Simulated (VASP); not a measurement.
# Fe2B: magnetic orders, part 3 of 3

Is Fe2B a ferromagnet or an antiferromagnet at this level? The start is a cell from a database of measured crystal structures.

VASP 6.6.1, plane waves and PAW; the level of theory is named at each step.

Still holding for the runs below: The k-mesh is coarse for a metal.

So far, largest spin moment in the PAW sphere (μB): step 2 (magnetic order, start order fm, signs ++++, PBE, DFT+U, from parallel moments) 2.12; step 3 (magnetic order, start order AFM 1, signs ++--) 2.02.

The database entry behind the starting cell is an old determination (1930), so it need not match the best structure at ambient conditions.

## 4. Magnetic order, start order AFM 2, signs +-+-

Level of this step: PBE, DFT+U (Fe d 4 eV), spin-polarised, from moments of both signs; plane waves and PAW (Fe, B) (VASP).

File INCAR:

```
SYSTEM = Fe2B
PREC = Accurate
ENCUT = 390
EDIFF = 1E-06
NELM = 150
ISMEAR = 0
SIGMA = 0.05
LREAL = .FALSE.
ALGO = Normal
GGA = PE
NBANDS = 33
ISPIN = 2
MAGMOM = 3 -3 3 -3 0 0
LDAU = .TRUE.
LDAUTYPE = 2
LDAUL = 2 -1
LDAUU = 4 0
LDAUJ = 0 0
LDAUPRINT = 1
LASPH = .TRUE.
LMAXMIX = 4
LORBIT = 11
LWAVE = .FALSE.
LCHARG = .FALSE.
KPAR = 2
AMIX = 0.2
BMIX = 1E-04
AMIX_MAG = 0.8
BMIX_MAG = 1E-04
```

File POSCAR:

```
Fe2B
1.0
   -2.5490000000      2.5490000000      2.1200000000
    2.5490000000     -2.5490000000      2.1200000000
    2.5490000000      2.5490000000     -2.1200000000
Fe B
4 2
Direct
    0.9667000000      0.6333000000      0.0000000000
    0.0333000000      0.0333000000      0.6666000000
    0.6333000000      0.9667000000      0.0000000000
    0.3667000000      0.3667000000      0.3334000000
    0.5000000000      0.5000000000      0.0000000000
    0.0000000000      0.0000000000      0.0000000000
```

File KPOINTS:

```
Automatic mesh
0
Gamma
5 5 5
0 0 0
```

PAW data sets: Fe and B (PBE family, release 64).

On the command line:

```
$ mpirun -np 2 vasp_std
```

What it wrote:

```text
[... set-up lines as in an earlier step ...]
 entering main loop
       N       E                     dE             d eps       ncg     rms          rms(c)
DAV:   1     0.302261580149E+03    0.30226E+03   -0.13589E+04  2376   0.119E+03
DAV:   2     0.305137355161E+01   -0.29921E+03   -0.27851E+03  2376   0.296E+02
DAV:   3    -0.277638991578E+02   -0.30815E+02   -0.29548E+02  2796   0.120E+02
DAV:   4    -0.286475207206E+02   -0.88362E+00   -0.87880E+00  2682   0.214E+01
[...]
DAV:  30    -0.174742191218E+02   -0.15859E-05   -0.20969E-05  2723   0.253E-02    0.343E-03
DAV:  31    -0.174742202244E+02   -0.11026E-05   -0.36964E-06  1628   0.135E-02    0.304E-03
DAV:  32    -0.174742203018E+02   -0.77348E-07   -0.61465E-07  1211   0.575E-03
   1 F= -.17474220E+02 E0= -.17469701E+02  d E =-.903960E-02  mag=     0.0000
```

Run time: 55 s. Hardware: 2 MPI ranks of AMD EPYC 7R13 (Zen 3), shared host; peak memory 0.32 GiB.

OUTCAR, selected parts (step 4):

```text
  Total       35.7843053     35.7843053     52.9407961      0.0000000      0.0000000      0.0000000
  in kB     1040.5612519   1040.5612519   1539.4497846      0.0000000      0.0000000      0.0000000
  external PRESSURE =    1206.8574295 kB  Pullay stress =       0.0000000 kB

 POSITION                                       TOTAL-FORCE (eV/Angst)
 -----------------------------------------------------------------------------------
     -0.84984      0.84984      3.39200       -10.538541     10.538541     -6.507371
      1.69916      1.69916     -1.27200       -10.538541    -10.538541      6.507371
      0.84984     -0.84984      3.39200        10.538541    -10.538541     -6.507371
      0.84984      0.84984      0.84800        10.538541     10.538541      6.507371
      0.00000      0.00000      2.12000         0.000000      0.000000      0.000000
      0.00000      0.00000      0.00000         0.000000      0.000000      0.000000
 -----------------------------------------------------------------------------------
    total drift:                                0.000007      0.000007      0.000007

  FREE ENERGIE OF THE ION-ELECTRON SYSTEM (eV)
  ---------------------------------------------------
  free  energy   TOTEN  =       -17.4742203018 eV

  energy  without entropy=      -17.4651807016  energy(sigma->0) =      -17.46970050

 magnetization (x)
# of ion       s       p       d       tot
------------------------------------------
    1        0.024   0.040   1.987   2.051
    2       -0.024  -0.040  -1.987  -2.051
    3        0.024   0.040   1.987   2.051
    4       -0.024  -0.040  -1.987  -2.051
    5        0.000   0.000   0.000   0.000
    6        0.000   0.000   0.000   0.000
--------------------------------------------------
tot          0.000   0.000   0.000   0.000

[... 2 parts as in an earlier step ...]

[... 1 further part left out ...]
[key lines of the parts left out:]
E-fermi :   6.5824
```

The largest moment at the end is 2.05 μB, and the moments of the cell sum to 0.00 μB.

## 5. Magnetic order, start order ferri 3, signs +++-

Edit INCAR of step 4 so:

```diff
@@ -12,3 +12,3 @@
 ISPIN = 2
-MAGMOM = 3 -3 3 -3 0 0
+MAGMOM = 3 3 3 -3 0 0
 LDAU = .TRUE.
```

POSCAR is that of step 4.

KPOINTS is that of step 4.

On the command line:

```
$ mpirun -np 2 vasp_std
```

What it wrote:

```text
[... set-up lines as in an earlier step ...]
 entering main loop
       N       E                     dE             d eps       ncg     rms          rms(c)
DAV:   1     0.303561656518E+03    0.30356E+03   -0.13735E+04  5148   0.122E+03
DAV:   2     0.366347982320E+01   -0.29990E+03   -0.27737E+03  5149   0.296E+02
DAV:   3    -0.272322902834E+02   -0.30896E+02   -0.29371E+02  5918   0.120E+02
DAV:   4    -0.281317636171E+02   -0.89947E+00   -0.89353E+00  5889   0.214E+01
[...]
DAV:  30    -0.181217657118E+02   -0.21877E-05   -0.73431E-06  4736   0.199E-02    0.305E-03
DAV:  31    -0.181217667318E+02   -0.10201E-05   -0.40238E-06  3738   0.148E-02    0.228E-03
DAV:  32    -0.181217671599E+02   -0.42804E-06   -0.12893E-06  3115   0.821E-03
   1 F= -.18121767E+02 E0= -.18120813E+02  d E =-.190773E-02  mag=     4.1486
```

Wall time 1.7 min (2 MPI ranks); peak memory 0.38 GiB; 3.4 min of CPU time.

OUTCAR, selected parts (step 5):

```text
  Total       35.5361198     35.5361198     56.1458604     -0.4711796      0.6897163      0.6900665
  in kB     1033.3443396   1033.3443396   1632.6489020    -13.7012913     20.0560563     20.0662400
  external PRESSURE =    1233.1125271 kB  Pullay stress =       0.0000000 kB

 POSITION                                       TOTAL-FORCE (eV/Angst)
 -----------------------------------------------------------------------------------
     -0.84984      0.84984      3.39200       -10.366621     10.297877     -6.966971
      1.69916      1.69916     -1.27200       -10.276192    -10.276192      6.356004
      0.84984     -0.84984      3.39200        10.297877    -10.366621     -6.966971
      0.84984      0.84984      0.84800        10.429775     10.429775      7.325660
      0.00000      0.00000      2.12000         0.045401      0.045401     -0.066224
      0.00000      0.00000      0.00000        -0.130240     -0.130240      0.318503
 -----------------------------------------------------------------------------------
    total drift:                               -0.000079     -0.000079     -0.000072

  FREE ENERGIE OF THE ION-ELECTRON SYSTEM (eV)
  ---------------------------------------------------
  free  energy   TOTEN  =       -18.1217671599 eV

  energy  without entropy=      -18.1198594291  energy(sigma->0) =      -18.12081329

 magnetization (x)
# of ion       s       p       d       tot
------------------------------------------
    1        0.013  -0.002   2.051   2.062
    2        0.002  -0.012   2.022   2.011
    3        0.013  -0.002   2.051   2.062
    4       -0.037  -0.077  -1.640  -1.754
    5       -0.012  -0.098   0.000  -0.111
    6       -0.012  -0.092   0.000  -0.103
--------------------------------------------------
tot         -0.033  -0.284   4.483   4.166

[... 1 part as in an earlier step ...]

[... 2 further parts left out ...]
[key lines of the parts left out:]
E-fermi :   6.5693
```

The largest moment at the end is 2.06 μB, and the moments of the cell sum to 4.15 μB.

## 6. Side by side

Times are for 2 MPI ranks of AMD EPYC 7R13 (Zen 3), shared host. The runs compared:

```csv
no.,start order,energy at zero smearing (eV),"moment of the cell, from the last line of the log (μB)",time,memory (GiB)
1,fm,-18.60,8.120,36 s,0.32
2,afm 1,-17.84,0,68 s,0.34
3,afm 2,-17.47,0,55 s,0.32
4,ferri 3,-18.12,4.149,1.7 min,0.38
```

## 7. No spin polarisation

This step: PBE, DFT+U (Fe d 4 eV), no spin polarisation; plane waves and PAW (Fe, B) (VASP 6.6.1).

A run without spin shows what magnetism as such gains.

Edit INCAR of step 5 so:

```diff
@@ -10,5 +10,3 @@
 GGA = PE
-NBANDS = 33
-ISPIN = 2
-MAGMOM = 3 3 3 -3 0 0
+NBANDS = 25
 LDAU = .TRUE.
```

POSCAR is that of step 5.

KPOINTS is that of step 5.

On the command line:

```
$ mpirun -np 2 vasp_std
```

What it wrote:

```text
[... set-up lines as in an earlier step ...]
 entering main loop
       N       E                     dE             d eps       ncg     rms          rms(c)
DAV:   1     0.306174499800E+03    0.30617E+03   -0.14405E+04   900   0.159E+03
DAV:   2     0.920135422353E+01   -0.29697E+03   -0.28771E+03   900   0.371E+02
DAV:   3    -0.240052083891E+02   -0.33207E+02   -0.31888E+02  1087   0.149E+02
DAV:   4    -0.262390324372E+02   -0.22338E+01   -0.21981E+01  1061   0.415E+01
DAV:   5    -0.263212150764E+02   -0.82183E-01   -0.81965E-01  1180   0.673E+00    0.555E+01
DAV:   6    -0.155846465832E+02    0.10737E+02   -0.39909E+01  1357   0.749E+01    0.210E+01
DAV:   7    -0.147399118867E+02    0.84473E+00   -0.57013E+00  1233   0.173E+01    0.103E+01
DAV:   8    -0.149631592771E+02   -0.22325E+00   -0.11123E+00  1113   0.100E+01    0.645E+00
DAV:   9    -0.152899660195E+02   -0.32681E+00   -0.53860E-01  1249   0.725E+00    0.164E+00
DAV:  10    -0.153585559209E+02   -0.68590E-01   -0.25209E-01  1078   0.589E+00    0.132E+00
DAV:  11    -0.153595978183E+02   -0.10419E-02   -0.97859E-03   926   0.126E+00    0.123E+00
DAV:  12    -0.153632727826E+02   -0.36750E-02   -0.81120E-03  1266   0.771E-01    0.881E-01
DAV:  13    -0.153851535799E+02   -0.21881E-01   -0.47628E-02  1444   0.217E+00    0.367E-01
DAV:  14    -0.153865729982E+02   -0.14194E-02   -0.67180E-03   953   0.920E-01    0.260E-01
DAV:  15    -0.153880493622E+02   -0.14764E-02   -0.22469E-03  1381   0.415E-01    0.224E-01
DAV:  16    -0.153886230917E+02   -0.57373E-03   -0.80689E-04  1219   0.288E-01    0.118E-01
DAV:  17    -0.153893323696E+02   -0.70928E-03   -0.24322E-03  1449   0.442E-01    0.485E-02
DAV:  18    -0.153893938857E+02   -0.61516E-04   -0.33135E-04   945   0.214E-01    0.396E-02
DAV:  19    -0.153894442042E+02   -0.50318E-04   -0.10674E-04  1480   0.101E-01    0.277E-02
DAV:  20    -0.153894546106E+02   -0.10406E-04   -0.73301E-05  1344   0.868E-02    0.412E-02
DAV:  21    -0.153894553663E+02   -0.75569E-06   -0.88888E-06   943   0.416E-02
   1 F= -.15389455E+02 E0= -.15386894E+02  d E =-.512186E-02
```

Elapsed: 16 s, on 2 MPI ranks; peak memory 0.26 GiB.

From OUTCAR (step 7):

```text
   k-points           NKPTS =     18   k-points in BZ     NKDIM =     18   number of bands    NBANDS=     25

   NELECT =      38.0000    total number of electrons

atom =   1  type =  1  l = 2

 onsite density matrix

spin component  1

  0.7176  0.0947 -0.1063 -0.0947  0.0000
  0.0947  0.6771  0.0401 -0.1692 -0.0274
 -0.1063  0.0401  0.7650 -0.0401  0.0000
 -0.0947 -0.1692 -0.0401  0.6771 -0.0274
  0.0000 -0.0274  0.0000 -0.0274  0.7409

spin component  2

 occupancies and eigenvectors

  o =  0.5017  v = -0.0000  0.6980 -0.0000  0.6980  0.1601  0.0000  0.0000  0.0000  0.0000  0.0000      0.0000  0.0000  0.0000  0.0000  0.0000  0.0000  0.0000  0.0000  0.0000  0.0000
  o =  0.5017  v =  0.0000  0.0000  0.0000  0.0000  0.0000 -0.0000  0.6980 -0.0000  0.6980  0.1601      0.0000  0.0000  0.0000  0.0000  0.0000  0.0000  0.0000  0.0000  0.0000  0.0000
  o =  0.5621  v =  0.7343 -0.3167  0.5100  0.3167  0.0000  0.0000  0.0000  0.0000  0.0000  0.0000      0.0000  0.0000  0.0000  0.0000  0.0000  0.0000  0.0000  0.0000  0.0000  0.0000
  o =  0.5621  v =  0.0000  0.0000  0.0000  0.0000  0.0000  0.7343 -0.3167  0.5100  0.3167  0.0000      0.0000  0.0000  0.0000  0.0000  0.0000  0.0000  0.0000  0.0000  0.0000  0.0000
  o =  0.7472  v = -0.0000 -0.1132 -0.0000 -0.1132  0.9871  0.0000  0.0000  0.0000  0.0000  0.0000      0.0000  0.0000  0.0000  0.0000  0.0000  0.0000  0.0000  0.0000  0.0000  0.0000
  o =  0.7472  v =  0.0000  0.0000  0.0000  0.0000  0.0000 -0.0000 -0.1132 -0.0000 -0.1132  0.9871      0.0000  0.0000  0.0000  0.0000  0.0000  0.0000  0.0000  0.0000  0.0000  0.0000
  o =  0.8356  v =  0.0000  0.0000  0.0000  0.0000  0.0000 -0.3902  0.2378  0.8571 -0.2378  0.0000      0.0000  0.0000  0.0000  0.0000  0.0000  0.0000  0.0000  0.0000  0.0000  0.0000
  o =  0.8356  v = -0.3902  0.2378  0.8571 -0.2378  0.0000  0.0000  0.0000  0.0000  0.0000  0.0000      0.0000  0.0000  0.0000  0.0000  0.0000  0.0000  0.0000  0.0000  0.0000  0.0000
  o =  0.9312  v = -0.5554 -0.5858  0.0721  0.5858 -0.0000  0.0000  0.0000  0.0000  0.0000  0.0000      0.0000  0.0000  0.0000  0.0000  0.0000  0.0000  0.0000  0.0000  0.0000  0.0000
  o =  0.9312  v =  0.0000  0.0000  0.0000  0.0000  0.0000 -0.5554 -0.5858  0.0721  0.5858 -0.0000      0.0000  0.0000  0.0000  0.0000  0.0000  0.0000  0.0000  0.0000  0.0000  0.0000

atom =   2  type =  1  l = 2

 onsite density matrix

spin component  1

  0.7176 -0.0947  0.1063 -0.0947 -0.0000
 -0.0947  0.6771  0.0401  0.1692 -0.0274
  0.1063  0.0401  0.7650  0.0401 -0.0000
 -0.0947  0.1692  0.0401  0.6771  0.0274
 -0.0000 -0.0274 -0.0000  0.0274  0.7409

spin component  2

 occupancies and eigenvectors

  o =  0.5017  v =  0.0000 -0.6980 -0.0000  0.6980 -0.1601  0.0000  0.0000  0.0000  0.0000  0.0000      0.0000  0.0000  0.0000  0.0000  0.0000  0.0000  0.0000  0.0000  0.0000  0.0000
  o =  0.5017  v =  0.0000  0.0000  0.0000  0.0000  0.0000  0.0000 -0.6980 -0.0000  0.6980 -0.1601      0.0000  0.0000  0.0000  0.0000  0.0000  0.0000  0.0000  0.0000  0.0000  0.0000
  o =  0.5621  v =  0.7343  0.3167 -0.5100  0.3167  0.0000  0.0000  0.0000  0.0000  0.0000  0.0000      0.0000  0.0000  0.0000  0.0000  0.0000  0.0000  0.0000  0.0000  0.0000  0.0000
  o =  0.5621  v =  0.0000  0.0000  0.0000  0.0000  0.0000  0.7343  0.3167 -0.5100  0.3167  0.0000      0.0000  0.0000  0.0000  0.0000  0.0000  0.0000  0.0000  0.0000  0.0000  0.0000
  o =  0.7472  v =  0.0000 -0.1132 -0.0000  0.1132  0.9871  0.0000  0.0000  0.0000  0.0000  0.0000      0.0000  0.0000  0.0000  0.0000  0.0000  0.0000  0.0000  0.0000  0.0000  0.0000
  o =  0.7472  v =  0.0000  0.0000  0.0000  0.0000  0.0000  0.0000 -0.1132 -0.0000  0.1132  0.9871      0.0000  0.0000  0.0000  0.0000  0.0000  0.0000  0.0000  0.0000  0.0000  0.0000
  o =  0.8356  v =  0.0000  0.0000  0.0000  0.0000  0.0000  0.3902  0.2378  0.8571  0.2378  0.0000      0.0000  0.0000  0.0000  0.0000  0.0000  0.0000  0.0000  0.0000  0.0000  0.0000
[...]
o =  0.9312  v = -0.5554  0.5858  0.0721 -0.5858  0.0000  0.0000  0.0000  0.0000  0.0000  0.0000      0.0000  0.0000  0.0000  0.0000  0.0000  0.0000  0.0000  0.0000  0.0000  0.0000
  o =  0.9312  v =  0.0000  0.0000  0.0000  0.0000  0.0000 -0.5554  0.5858  0.0721 -0.5858  0.0000      0.0000  0.0000  0.0000  0.0000  0.0000  0.0000  0.0000  0.0000  0.0000  0.0000

atom =   4  type =  1  l = 2

 onsite density matrix

spin component  1

  0.7176  0.0947  0.1063  0.0947 -0.0000
  0.0947  0.6771 -0.0401  0.1692  0.0274
  0.1063 -0.0401  0.7650 -0.0401 -0.0000
  0.0947  0.1692 -0.0401  0.6771 -0.0274
 -0.0000  0.0274 -0.0000 -0.0274  0.7409

spin component  2

 occupancies and eigenvectors

  o =  0.5017  v =  0.0000 -0.6980 -0.0000  0.6980  0.1601  0.0000  0.0000  0.0000  0.0000  0.0000      0.0000  0.0000  0.0000  0.0000  0.0000  0.0000  0.0000  0.0000  0.0000  0.0000
  o =  0.5017  v =  0.0000  0.0000  0.0000  0.0000  0.0000  0.0000 -0.6980 -0.0000  0.6980  0.1601      0.0000  0.0000  0.0000  0.0000  0.0000  0.0000  0.0000  0.0000  0.0000  0.0000
  o =  0.5621  v =  0.7343 -0.3167 -0.5100 -0.3167 -0.0000  0.0000  0.0000  0.0000  0.0000  0.0000      0.0000  0.0000  0.0000  0.0000  0.0000  0.0000  0.0000  0.0000  0.0000  0.0000
  o =  0.5621  v =  0.0000  0.0000  0.0000  0.0000  0.0000  0.7343 -0.3167 -0.5100 -0.3167 -0.0000      0.0000  0.0000  0.0000  0.0000  0.0000  0.0000  0.0000  0.0000  0.0000  0.0000
  o =  0.7472  v =  0.0000  0.1132 -0.0000 -0.1132  0.9871  0.0000  0.0000  0.0000  0.0000  0.0000      0.0000  0.0000  0.0000  0.0000  0.0000  0.0000  0.0000  0.0000  0.0000  0.0000
  o =  0.7472  v =  0.0000  0.0000  0.0000  0.0000  0.0000  0.0000  0.1132 -0.0000 -0.1132  0.9871      0.0000  0.0000  0.0000  0.0000  0.0000  0.0000  0.0000  0.0000  0.0000  0.0000
  o =  0.8356  v =  0.0000  0.0000  0.0000  0.0000  0.0000 -0.3902  0.2378 -0.8571  0.2378 -0.0000      0.0000  0.0000  0.0000  0.0000  0.0000  0.0000  0.0000  0.0000  0.0000  0.0000
  o =  0.8356  v = -0.3902  0.2378 -0.8571  0.2378 -0.0000  0.0000  0.0000  0.0000  0.0000  0.0000      0.0000  0.0000  0.0000  0.0000  0.0000  0.0000  0.0000  0.0000  0.0000  0.0000
  o =  0.9312  v =  0.5554  0.5858  0.0721  0.5858 -0.0000  0.0000  0.0000  0.0000  0.0000  0.0000      0.0000  0.0000  0.0000  0.0000  0.0000  0.0000  0.0000  0.0000  0.0000  0.0000
  o =  0.9312  v =  0.0000  0.0000  0.0000  0.0000  0.0000  0.5554  0.5858  0.0721  0.5858 -0.0000      0.0000  0.0000  0.0000  0.0000  0.0000  0.0000  0.0000  0.0000  0.0000  0.0000

 E-fermi :   6.0075

 k-point     1 :       0.0000    0.0000    0.0000
  band No.  band energies     occupation
    ...
     16       4.9069      2.00000
     17       4.9069      2.00000
     18       5.7094      2.00000
     19       5.7094      2.00000
     20       5.8905      1.99906
     21       6.2974      0.00000
     22       8.6301      0.00000
     23       8.6301      0.00000
     24       8.9123      0.00000
     25      10.2346      0.00000

 k-point     2 :       0.2000    0.0000   -0.0000
  band No.  band energies     occupation
    ...
     15       4.2337      2.00000
     16       4.7597      2.00000
     17       4.9998      2.00000
     18       5.8523      1.99999
     19       5.9863      1.45169
     20       6.0948      0.01348
     21       6.5517      0.00000
     22       7.8022      0.00000
     23       8.2750      0.00000
     24       8.3434      0.00000
    ...

  Total       25.7337120     25.7337120     48.0965115      0.0000000      0.0000000     -0.0000000
  in kB      748.3030163    748.3030163   1398.5842622      0.0000000      0.0000000     -0.0000000
  external PRESSURE =     965.0634316 kB  Pullay stress =       0.0000000 kB

 POSITION                                       TOTAL-FORCE (eV/Angst)
 -----------------------------------------------------------------------------------
     -0.84984      0.84984      3.39200        -9.096922      9.096922     -6.582740
      1.69916      1.69916     -1.27200        -9.096922     -9.096922      6.582740
      0.84984     -0.84984      3.39200         9.096922     -9.096922     -6.582740
      0.84984      0.84984      0.84800         9.096922      9.096922      6.582740
      0.00000      0.00000      2.12000        -0.000000      0.000000      0.000000
      0.00000      0.00000      0.00000        -0.000000      0.000000      0.000000
 -----------------------------------------------------------------------------------
    total drift:                                0.000004      0.000004      0.000004

  FREE ENERGIE OF THE ION-ELECTRON SYSTEM (eV)
  ---------------------------------------------------
  free  energy   TOTEN  =       -15.3894553663 eV

  energy  without entropy=      -15.3843335027  energy(sigma->0) =      -15.38689443

[... 7 parts as in an earlier step ...]

[... 8 further parts left out ...]
```

This run has no spin polarisation, so a moment on Fe, if there is one, isn't seen. A U on the itinerant d states of such a compound is hard to justify; it moves the bands at the Fermi level.

This step gave:

```yaml
electronic_cycles: 21
free_energy_toten: -15.39 eV
energy_at_zero_smearing: -15.39 eV
fermi_energy: 6.008 eV
```

Force by atom:

```csv
atom,x (eV/Å),y (eV/Å),z (eV/Å),size
Fe1,-9.1,9.1,-6.6,14.5
Fe2,-9.1,-9.1,6.6,14.5
Fe3,9.1,-9.1,-6.6,14.5
Fe4,9.1,9.1,6.6,14.5
B5,0.0,0.0,0.0,0.0
B6,0.0,0.0,0.0,0.0
```

Energy at zero smearing: -15.38689 eV.

## 8. Summary

This step: collinear magnetic orders, PBE, DFT+U (Fe d 4 eV); plane waves and PAW (VASP 6.6.1).

Derived from the runs above.

Numbers from this step:

```
mean moment in the lowest run         : 2.116 μB
constant fitted for the nearest pairs : 13.74 meV
```

Orders, by row:

```csv
order,signs,energy above the lowest (meV/magnetic atom),total moment (μB),mean moment on carriers (μB),gap on the mesh (eV),"signs at the end, of the atoms given a moment"
fm,++++,0,8.12,2.116,0,++++
afm 1,++--,190.7,0,2.022,0,++--
afm 2,+-+-,282.1,0,2.051,0,+-+-
ferri 3,+++-,119.3,4.149,1.972,0,+++-
nm,,802.8,0,0,0,-
```

E = E0 - sum over pairs, each once, of J e_i.e_j with unit vectors; J > 0 favours parallel moments; fitted to the orders that kept their signs. Exchange, by row:

```csv
pair,"distance, in the start or the relaxed cell (Å)",J (meV)
Fe-Fe,2.4,13.74
Fe-Fe,2.72,63.65
```

## 9. Summary of results

```yaml
mean_moment_in_the_lowest_run: 2.12 μB
constant_fitted_for_the_nearest_pairs: 13.7 meV
```

**Reading.** The cell was run as typed, and forces of at least 15.7 eV/Å remain in every run with moments, so its atoms stand far from any minimum at this level and some may sit on wrong sites; the results belong to this cell alone. The lowest run started as fm and holds 2.12 μB on average over the atoms that were given a moment; the next state, from ferri 3, lies 119.3 meV a magnetic atom higher. It ends with the signs ++++ and a net moment of 8.12 μB a cell: the moments given at the start all parallel. The cell was not relaxed for each state; the pressures of the magnetic ones run from 120.7 to 126.7 GPa, which can move the order. The fit leaves 19.87 meV a magnetic atom unexplained; shells that turn over together are lumped into one constant. Differences of 282 meV a magnetic atom are large for orders alone; such runs may also hold other orbital or spin states. On this k mesh the moments and energy differences of a metal are not converged, and no denser mesh was tried, so the order found is tentative. No other collinear orders were tried, and their comparison leaves spin-orbit coupling out.

[Lines on the potential files, build, host, timing and source positions are cut from VASP's logs without a mark.]

[Logs are printed without paths, hosts, clocks, repeated set-up lines and the standing remarks that a program may print on its own settings, such as how far it seeks lower states.]

[Hosts, paths, dates, database ids (printed as entryN), source tags and the programs' standing remarks are cut or masked in the printed files.]

[In band tables of VASP the shares of atoms and orbitals are scaled to a sum of 1 inside the atoms' spheres.]

[Runs that stopped without an error message from VASP are left out.]
